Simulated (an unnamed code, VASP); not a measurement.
## MoSe2: VASP beside the unnamed code

Wanted: the spread between two codes on one cell, functional and k mesh. The cell is taken from a series of runs on this material, whose earlier steps may have relaxed, scaled, displaced or heated it; both programs get it as it stands.

Method: plane waves, with VASP 6.6.1 beside it; LDA, in the unnamed code.

## Step 1: Starting point

The structure is hexagonal, space group P6_3/mmc (No. 194). Conventional cell: a = 3.241 Å, b = 3.241 Å, c = 12.607 Å, α = 90.00°, β = 90.00°, γ = 120.00°. Mo has 6 Se at 2.50 Å nearest. Se has 3 Mo at 2.50 Å nearest. Farther neighbours and most contacts between anions are not listed.

## Step 2: VASP: zone-centre phonons, LDA

Second derivatives magnify differences that forces hide, and they need a tight electronic threshold.

Lines of VASP's logs that name or quote its potential files are left out.

INCAR reads:

```
SYSTEM = MoSe2
PREC = Accurate
ENCUT = 500
EDIFF = 1E-08
NELM = 120
ISMEAR = 0
SIGMA = 0.01
LREAL = .FALSE.
ALGO = Normal
GGA = CA
NBANDS = 32
LASPH = .TRUE.
LORBIT = 11
LWAVE = .FALSE.
LCHARG = .FALSE.
ISIF = 2
IBRION = 8
GGA_COMPAT = .FALSE.
EFERMI = MIDGAP
KPAR = 2
```

POSCAR reads:

```
MoSe2
1.0
    3.2409690675      0.0000000000      0.0000000000
   -1.6204845338      2.8067615454      0.0000000000
    0.0000000000      0.0000000000     12.6067936650
Mo Se
2 4
Direct
    0.3333333333      0.6666666667      0.2500000000
    0.6666666667      0.3333333333      0.7500000000
    0.3333333333      0.6666666667      0.6184578282
    0.6666666667      0.3333333333      0.1184578282
    0.3333333333      0.6666666667      0.8815421718
    0.6666666667      0.3333333333      0.3815421718
```

KPOINTS reads:

```
Automatic mesh
0
Gamma
9 9 2
0 0 0
```

The projector-augmented-wave data sets are Mo_sv and Se (LDA family, release 64).

The run is started by

```bash
mpirun -np 2 vasp_std
```

Numbers of over 12 decimals in the logs are rounded to 6 here.

Output:

```text
[banner, memory and clock lines left out]
running    2 mpi-ranks, on    1 nodes
 distrk:  each k-point on    1 cores,    2 groups
 distr:  one band on    1 cores,    1 groups

 POSCAR found type information on POSCAR MoSe
 POSCAR found :  2 types and       6 ions
 LDA part: xc-table for (Slater(with rela. corr.)+CA(PZ))
 , standard interpolation
 POSCAR, INCAR and KPOINTS ok, starting setup
 FFT: planning ... GRIDC
 FFT: planning ... GRID_SOFT
 FFT: planning ... GRID
 WAVECAR not read
 entering main loop
       N       E                     dE             d eps       ncg     rms          rms(c)
DAV:   1     0.455098040130E+03    0.45510E+03   -0.28123E+04  1728   0.148E+03
DAV:   2    -0.211252556921E+02   -0.47622E+03   -0.46350E+03  1888   0.391E+02
DAV:   3    -0.467621632800E+02   -0.25637E+02   -0.25242E+02  1928   0.773E+01
DAV:   4    -0.472434593765E+02   -0.48130E+00   -0.47962E+00  1848   0.102E+01
DAV:   5    -0.472518979608E+02   -0.84386E-02   -0.84347E-02  1896   0.126E+00    0.278E+01
DAV:   6    -0.459126765832E+02    0.13392E+01   -0.12292E+01  1752   0.203E+01    0.752E+00
DAV:   7    -0.455985267700E+02    0.31415E+00   -0.75416E+00  1704   0.140E+01    0.726E+00
DAV:   8    -0.452650363769E+02    0.33349E+00   -0.12293E+00  1856   0.634E+00    0.174E+00
DAV:   9    -0.452669244206E+02   -0.18880E-02   -0.10687E-01  1936   0.156E+00    0.843E-01
DAV:  10    -0.452623500869E+02    0.45743E-02   -0.23430E-02  1928   0.956E-01    0.929E-02
DAV:  11    -0.452624143500E+02   -0.64263E-04   -0.84801E-04  1824   0.158E-01    0.410E-02
DAV:  12    -0.452624042262E+02    0.10124E-04   -0.60069E-05  1928   0.408E-02    0.237E-02
DAV:  13    -0.452624027328E+02    0.14935E-05   -0.37994E-05  1904   0.336E-02    0.146E-02
DAV:  14    -0.452624020750E+02    0.65775E-06   -0.49787E-06  1904   0.137E-02    0.134E-03
DAV:  15    -0.452624021190E+02   -0.43980E-07   -0.24751E-07  1872   0.203E-03    0.174E-03
DAV:  16    -0.452624020966E+02    0.22368E-07   -0.12683E-07  1968   0.207E-03    0.246E-04
DAV:  17    -0.452624020970E+02   -0.39927E-09   -0.38139E-09  1128   0.400E-04
   1 F= -.45262402E+02 E0= -.45262402E+02  d E =0.000000E+00
 Linear response reoptimize wavefunctions to high precision
DAV:   1    -0.452624020971E+02   -0.10277E-09   -0.37176E-10  1088   0.996E-05
DAV:   2    -0.452624020972E+02   -0.55479E-10   -0.73142E-11   984   0.362E-05
 Linear response DOF=           4
 Linear response progress:
  Degree of freedom:   1/  4
       N       E                     dE             d eps       ncg     rms          rms(c)
RMM:   1    -0.850546997105E+00   -0.85055E+00    0.59134E-02  5781   0.201E+01
RMM:   2    -0.673142439237E+00    0.17740E+00   -0.28244E-01  7405   0.284E+00    0.158E-01
RMM:   3    -0.678526360959E+00   -0.53839E-02   -0.22202E-02  9661   0.676E-01    0.858E-02
RMM:   4    -0.677863389920E+00    0.66297E-03   -0.63105E-04 11140   0.124E-01    0.399E-02
RMM:   5    -0.677643859419E+00    0.21953E-03    0.10053E-05 10964   0.340E-02    0.585E-03
RMM:   6    -0.677709364619E+00   -0.65505E-04   -0.22200E-05 10669   0.122E-02    0.140E-03
RMM:   7    -0.677736688999E+00   -0.27324E-04   -0.17894E-05 11025   0.521E-03    0.677E-04
RMM:   8    -0.677744339996E+00   -0.76510E-05   -0.12863E-05 11289   0.231E-03    0.363E-04
RMM:   9    -0.677747563028E+00   -0.32230E-05   -0.70410E-06 10878   0.122E-03    0.884E-05
RMM:  10    -0.677748182120E+00   -0.61909E-06   -0.42601E-06 11919   0.666E-04    0.572E-05
RMM:  11    -0.677749098103E+00   -0.91598E-06   -0.31038E-06 11043   0.400E-04    0.276E-05
RMM:  12    -0.677749984606E+00   -0.88650E-06   -0.18925E-06 10657   0.270E-04    0.118E-05
RMM:  13    -0.677749787045E+00    0.19756E-06   -0.89784E-07 10322   0.157E-04    0.758E-06
RMM:  14    -0.677749870561E+00   -0.83516E-07   -0.59001E-07 11709   0.102E-04    0.561E-06
RMM:  15    -0.677749941762E+00   -0.71201E-07   -0.38815E-07 11180   0.739E-05    0.507E-06
RMM:  16    -0.677750077423E+00   -0.13566E-06   -0.24571E-07 10399   0.636E-05    0.107E-06
RMM:  17    -0.677750051799E+00    0.25624E-07   -0.85993E-08 10420   0.475E-05    0.139E-06
RMM:  18    -0.677750062255E+00   -0.10456E-07   -0.73456E-08  9562   0.406E-05    0.138E-06
RMM:  19    -0.677750053983E+00    0.82722E-08   -0.39885E-08  7261   0.369E-05    0.221E-06
 first order change of Fermi-energy  -0.15207E-03
 force on displaced ion       1 direction 1 : -18.685   0.001   0.000
 Linear response progress:
  Degree of freedom:   2/  4
       N       E                     dE             d eps       ncg     rms          rms(c)
RMM:   1    -0.101869024961E+01   -0.10187E+01    0.46230E-01  1750   0.204E+01
RMM:   2    -0.842266690559E+00    0.17642E+00   -0.29984E-01  2186   0.259E+00    0.156E-01
RMM:   3    -0.847013921781E+00   -0.47472E-02   -0.24326E-02  2578   0.607E-01    0.823E-02
RMM:   4    -0.846015553308E+00    0.99837E-03   -0.47773E-04  2875   0.115E-01    0.398E-02
RMM:   5    -0.845846609147E+00    0.16894E-03   -0.52989E-04  3028   0.308E-02    0.181E-02
RMM:   6    -0.845736460516E+00    0.11015E-03   -0.16233E-04  2891   0.111E-02    0.312E-03
RMM:   7    -0.845748420275E+00   -0.11960E-04   -0.40156E-05  2910   0.412E-03    0.113E-03
RMM:   8    -0.845758028891E+00   -0.96086E-05   -0.32338E-05  2982   0.195E-03    0.523E-04
RMM:   9    -0.845757057560E+00    0.97133E-06   -0.16275E-05  2943   0.763E-04    0.289E-04
RMM:  10    -0.845754947654E+00    0.21099E-05   -0.10404E-05  2925   0.453E-04    0.632E-05
RMM:  11    -0.845754410747E+00    0.53691E-06   -0.18754E-06  3005   0.198E-04    0.285E-05
RMM:  12    -0.845754413018E+00   -0.22706E-08   -0.13687E-06  3052   0.126E-04    0.124E-05
RMM:  13    -0.845754266662E+00    0.14636E-06   -0.57486E-07  3046   0.897E-05    0.512E-06
RMM:  14    -0.845754269816E+00   -0.31539E-08   -0.61883E-07  3170   0.732E-05    0.324E-06
[...]
RMM:  35    -0.845754296067E+00    0.14478E-08   -0.33497E-07  1562   0.562E-05    0.398E-07
RMM:  36    -0.845754297808E+00   -0.17407E-08   -0.34998E-07  1550   0.563E-05    0.296E-07
RMM:  37    -0.845754296276E+00    0.15318E-08   -0.33259E-07  1553   0.562E-05    0.508E-07
RMM:  38    -0.845754297056E+00   -0.77967E-09   -0.34339E-07  1551   0.563E-05    0.312E-07
RMM:  39    -0.845754297328E+00   -0.27176E-09   -0.34277E-07  1543   0.562E-05    0.425E-07
RMM:  40    -0.845754296617E+00    0.71023E-09   -0.33413E-07  1544   0.563E-05    0.345E-07
RMM:  41    -0.845754295639E+00    0.97829E-09   -0.32449E-07  1544   0.562E-05    0.422E-07
RMM:  42    -0.845754297660E+00   -0.20214E-08   -0.35045E-07  1544   0.563E-05    0.379E-07
 first order change of Fermi-energy   0.89559E-06
 force on displaced ion       1 direction 3 :   0.000  -0.000 -28.188
 Linear response progress:
  Degree of freedom:   3/  4
       N       E                     dE             d eps       ncg     rms          rms(c)
RMM:   1    -0.766878648580E-01   -0.76688E-01   -0.17390E-02 12348   0.107E+00
RMM:   2    -0.698220249419E-01    0.68658E-02   -0.74949E-03  8286   0.306E-01    0.902E-02
RMM:   3    -0.699670133951E-01   -0.14499E-03   -0.84645E-04  9534   0.672E-02    0.538E-02
RMM:   4    -0.701379763171E-01   -0.17096E-03   -0.82115E-05  9179   0.383E-02    0.618E-03
RMM:   5    -0.701227714681E-01    0.15205E-04   -0.11459E-05  9657   0.879E-03    0.381E-03
RMM:   6    -0.701073644452E-01    0.15407E-04   -0.17901E-06  9334   0.414E-03    0.514E-04
RMM:   7    -0.701087885930E-01   -0.14241E-05   -0.40002E-07  9780   0.101E-03    0.257E-04
RMM:   8    -0.701097305810E-01   -0.94199E-06    0.28548E-07  9835   0.283E-04    0.120E-04
RMM:   9    -0.701101652408E-01   -0.43466E-06    0.23193E-07  9676   0.132E-04    0.471E-05
RMM:  10    -0.701102701261E-01   -0.10489E-06    0.14720E-07 10186   0.655E-05    0.199E-05
RMM:  11    -0.701103095318E-01   -0.39406E-07    0.37127E-08 10535   0.419E-05    0.603E-06
RMM:  12    -0.701103277828E-01   -0.18251E-07    0.33997E-08  9997   0.327E-05    0.162E-06
RMM:  13    -0.701103315532E-01   -0.37703E-08    0.29787E-08  8523   0.294E-05    0.857E-07
 first order change of Fermi-energy   0.22186E-04
 force on displaced ion       3 direction 1 :  -8.970   0.001  -0.001
 Linear response progress:
  Degree of freedom:   4/  4
       N       E                     dE             d eps       ncg     rms          rms(c)
RMM:   1    -0.134313947065E+00   -0.13431E+00   -0.57488E-03  3837   0.121E+00
RMM:   2    -0.122843048238E+00    0.11471E-01   -0.79867E-03  2422   0.332E-01    0.265E-01
RMM:   3    -0.122796290449E+00    0.46758E-04   -0.13415E-03  2556   0.107E-01    0.199E-01
RMM:   4    -0.122841623978E+00   -0.45334E-04   -0.34313E-04  2415   0.655E-02    0.367E-02
RMM:   5    -0.122833041310E+00    0.85827E-05   -0.75165E-05  2334   0.440E-02    0.119E-02
RMM:   6    -0.122836562885E+00   -0.35216E-05   -0.17481E-05  2643   0.120E-02    0.552E-03
RMM:   7    -0.122834980374E+00    0.15825E-05   -0.70978E-06  2551   0.609E-03    0.232E-03
RMM:   8    -0.122835527555E+00   -0.54718E-06    0.27800E-08  2517   0.266E-03    0.723E-04
RMM:   9    -0.122836230378E+00   -0.70282E-06    0.68673E-07  2744   0.947E-04    0.345E-04
RMM:  10    -0.122836559215E+00   -0.32884E-06   -0.57470E-07  2775   0.376E-04    0.150E-04
RMM:  11    -0.122836802464E+00   -0.24325E-06   -0.55626E-07  2625   0.174E-04    0.380E-05
RMM:  12    -0.122836812519E+00   -0.10055E-07    0.87387E-08  2857   0.681E-05    0.915E-06
RMM:  13    -0.122836804366E+00    0.81526E-08    0.45749E-08  2747   0.396E-05    0.422E-06
 first order change of Fermi-energy   0.57758E+00
 force on displaced ion       3 direction 3 :   0.000   0.000 -16.121
 Linear response finished
```

Hardware: 2 MPI ranks of Intel Xeon Platinum 8375C at 2.90GHz (Ice Lake), shared host.

[end of part 1 of 2]

[Lines on the potential files, build, host, timing and source positions are cut from VASP's logs without a mark.]

[Logs are printed without paths, hosts, clocks, repeated set-up lines and the standing remarks that a program may print on its own settings, such as how far it seeks lower states.]

[Hosts, paths, dates, database ids (printed as entryN), source tags and the programs' standing remarks are cut or masked in the printed files.]

[VASP runs that did not converge can be left out without a line of their own.]
